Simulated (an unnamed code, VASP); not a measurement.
# Cross-check of HfN between VASP and the unnamed code, part 2 of 2

One calculation is typed for both programs; each brings its own data sets. How far apart do they land? The cell is taken from a series of runs on this material, whose earlier steps may have relaxed, scaled, displaced or heated it; both programs get it as it stands.

VASP 6.6.1 and the unnamed code.

So far: Starting point; the unnamed code: zone-centre phonons, PBEsol; VASP: zone-centre phonons, PBEsol.

## (3) VASP: zone-centre phonons, PBEsol (continued)

Level of this step: PBEsol; plane waves and PAW (Hf_pv, N) (VASP).

Numbers of over 12 decimals in the logs are rounded to 6 here.

OUTCAR, selected parts (step 3):

```text
ion  position               nearest neighbor table
   1  0.000  0.000  0.000-   2 2.11   2 2.11   2 2.11   2 2.11
   2  0.750  0.750  0.750-   1 2.11   1 2.11   1 2.11   1 2.11

  LATTYP: Found a face centered cubic cell.
 ALAT       =     4.8672467108

 Subroutine GETGRP returns: Found 24 space group operations
 (whereof 24 operations were pure point group operations)

The static configuration has the point symmetry T_d .

 Found    195 irreducible k-points:

   k-points           NKPTS =    195   k-points in BZ     NKDIM =    195   number of bands    NBANDS=     13

   dimension x,y,z NGX =    28 NGY =   28 NGZ =   28
   dimension x,y,z NGXF=    56 NGYF=   56 NGZF=   56

   ENCUT  =  600.0 eV  44.10 Ry    6.64 a.u.   6.87  6.87  6.87*2*pi/ulx,y,z

   NELECT =      15.0000    total number of electrons

 k-points in reciprocal lattice and weights: Automatic mesh
   0.00000000  0.00000000  0.00000000       0.000
   0.05555556  0.00000000  0.00000000       0.001
   0.11111111  0.00000000  0.00000000       0.001
   0.16666667  0.00000000  0.00000000       0.001
   0.22222222  0.00000000  0.00000000       0.001
   0.27777778  0.00000000  0.00000000       0.001
   0.33333333  0.00000000  0.00000000       0.001
   0.38888889  0.00000000  0.00000000       0.001
   0.44444444  0.00000000  0.00000000       0.001
[...]
-0.27777778  0.44444444  0.22222222       0.004
  -0.27777778  0.50000000  0.22222222       0.002

 average (electrostatic) potential at core
       1 -36.6297       2 -63.6685

  Total       -0.1677464     -0.1677464     -0.1677464      0.0000000      0.0000000      0.0000000
  in kB       -9.3233841     -9.3233841     -9.3233841      0.0000000      0.0000000      0.0000000
  external PRESSURE =      -9.3233841 kB  Pullay stress =       0.0000000 kB

  energy-cutoff  :      600.00
  volume of cell :       28.83
      direct lattice vectors                 reciprocal lattice vectors
     0.000000000  2.433623355  2.433623355    -0.205454964  0.205454964  0.205454964
     2.433623355  0.000000000  2.433623355     0.205454964 -0.205454964  0.205454964
     2.433623355  2.433623355  0.000000000     0.205454964  0.205454964 -0.205454964

 POSITION                                       TOTAL-FORCE (eV/Angst)
 -----------------------------------------------------------------------------------
      0.00000      0.00000      0.00000        -0.000000     -0.000000      0.000000
      3.65044      3.65044      3.65044         0.000000      0.000000     -0.000000
 -----------------------------------------------------------------------------------
    total drift:                                0.000000      0.000000      0.000000

 Eigenvectors and eigenvalues of the dynamical matrix
 ----------------------------------------------------

   1 f  =   15.756164 THz    98.998900 2PiTHz  525.569068 cm-1    65.162230 meV
             X         Y         Z           dx          dy          dz
      0.000000  0.000000  0.000000    -0.000000   -0.269627    0.000000
      3.650435  3.650435  3.650435     0.000000    0.962965    0.000000

   2 f  =   15.756164 THz    98.998900 2PiTHz  525.569068 cm-1    65.162230 meV
             X         Y         Z           dx          dy          dz
      0.000000  0.000000  0.000000     0.269627    0.000000   -0.000000
      3.650435  3.650435  3.650435    -0.962965    0.000000   -0.000000

   3 f  =   15.756164 THz    98.998900 2PiTHz  525.569068 cm-1    65.162230 meV
             X         Y         Z           dx          dy          dz
      0.000000  0.000000  0.000000     0.000000    0.000000   -0.269627
      3.650435  3.650435  3.650435     0.000000   -0.000000    0.962965

   4 f/i=    0.001132 THz     0.007114 2PiTHz    0.037769 cm-1     0.004683 meV
             X         Y         Z           dx          dy          dz
      0.000000  0.000000  0.000000     0.004493    0.471116    0.839840
      3.650435  3.650435  3.650435     0.001258    0.131911    0.235152

   5 f/i=    0.001132 THz     0.007114 2PiTHz    0.037769 cm-1     0.004683 meV
             X         Y         Z           dx          dy          dz
      0.000000  0.000000  0.000000    -0.075798   -0.837070    0.469968
      3.650435  3.650435  3.650435    -0.021223   -0.234377    0.131589

   6 f/i=    0.001132 THz     0.007114 2PiTHz    0.037769 cm-1     0.004683 meV
             X         Y         Z           dx          dy          dz
      0.000000  0.000000  0.000000     0.959967   -0.068300    0.033177
      3.650435  3.650435  3.650435     0.268787   -0.019124    0.009289

 ELASTIC MODULI CONTR FROM IONIC RELAXATION (kBar)
 Direction    XX          YY          ZZ          XY          YZ          ZX
 --------------------------------------------------------------------------------
 XX           0.0000      0.0000      0.0000      0.0000      0.0000      0.0000
 YY           0.0000      0.0000      0.0000      0.0000      0.0000      0.0000
 ZZ           0.0000      0.0000      0.0000      0.0000      0.0000      0.0000
 XY           0.0000      0.0000      0.0000   -491.2157      0.0000      0.0000
 YZ           0.0000      0.0000      0.0000      0.0000   -491.2157      0.0000
 ZX           0.0000      0.0000      0.0000      0.0000      0.0000   -491.2157
 --------------------------------------------------------------------------------
```

This run has no spin polarisation. Its electron count is odd, so without a moment it is a metal by construction. Energies printed during the response cycles are not total energies of the cell. Harder data sets than Hf_pv exist (the GW ones), and pressures, volumes and forces can shift noticeably with them. The PAW data sets were made with PBE, which is usual practice but a small mismatch for other functionals.

## (4) Differences

Known differences besides the potentials themselves: the data sets hold 31 valence electrons in the unnamed code (on its default PAW (the set named soft_2) files) and 15 in VASP; the cutoff is 420 eV in the unnamed code and 600 eV in VASP; the unnamed code makes its cores anew for this functional, VASP keeps those of its PBE data sets. Total energies have different zeros and are not compared.

Compared:

```tsv
quantity	unnamed code	VASP	difference
optical mode 1 to 3 (cm⁻¹)	523.5	525.6	-0.39 %
```

Modes are paired by rising frequency, not by their patterns, so a pair may set unlike modes beside each other; they are those without the splitting of longitudinal modes.

## (5) Outcome

| Item | Value |
| --- | --- |
| r.m.s. difference of the optical zone-centre modes, each program's sorted by frequency (zone-centre phonons, PBEsol) | 2.0 cm⁻¹ |

What this shows: The r.m.s. difference of the optical zone-centre modes, each program's sorted by frequency is 2.0 cm⁻¹ (zone-centre phonons, PBEsol). The data sets hold unlike numbers of valence electrons (31 in the unnamed code and 15 in VASP), so part of the differences may come from the potentials. How closely two codes agree says nothing of how well the functional describes the real material.

Measured cost of the runs behind these results (DFPT phonons, PBEsol, HfN, 2 atoms, k-mesh 18×18×18), on shared hosts:

| program | cutoff | hardware | wall time |
| --- | --- | --- | --- |
| VASP | 600 eV | 2 MPI ranks of Intel Xeon 6975P-C (Granite Rapids) | not given |
| unnamed code | 420 eV | 4 threads of AMD EPYC 7R13 (Zen 3) | 19 s |

[Lines on the potential files, build, host, timing and source positions are cut from VASP's logs without a mark.]

[Logs are printed without paths, hosts, clocks, repeated set-up lines and the standing remarks that a program may print on its own settings, such as how far it seeks lower states.]

[Hosts, paths, dates, database ids (printed as entryN), source tags and the programs' standing remarks are cut or masked in the printed files.]

[VASP runs that did not converge can be left out without a line of their own.]
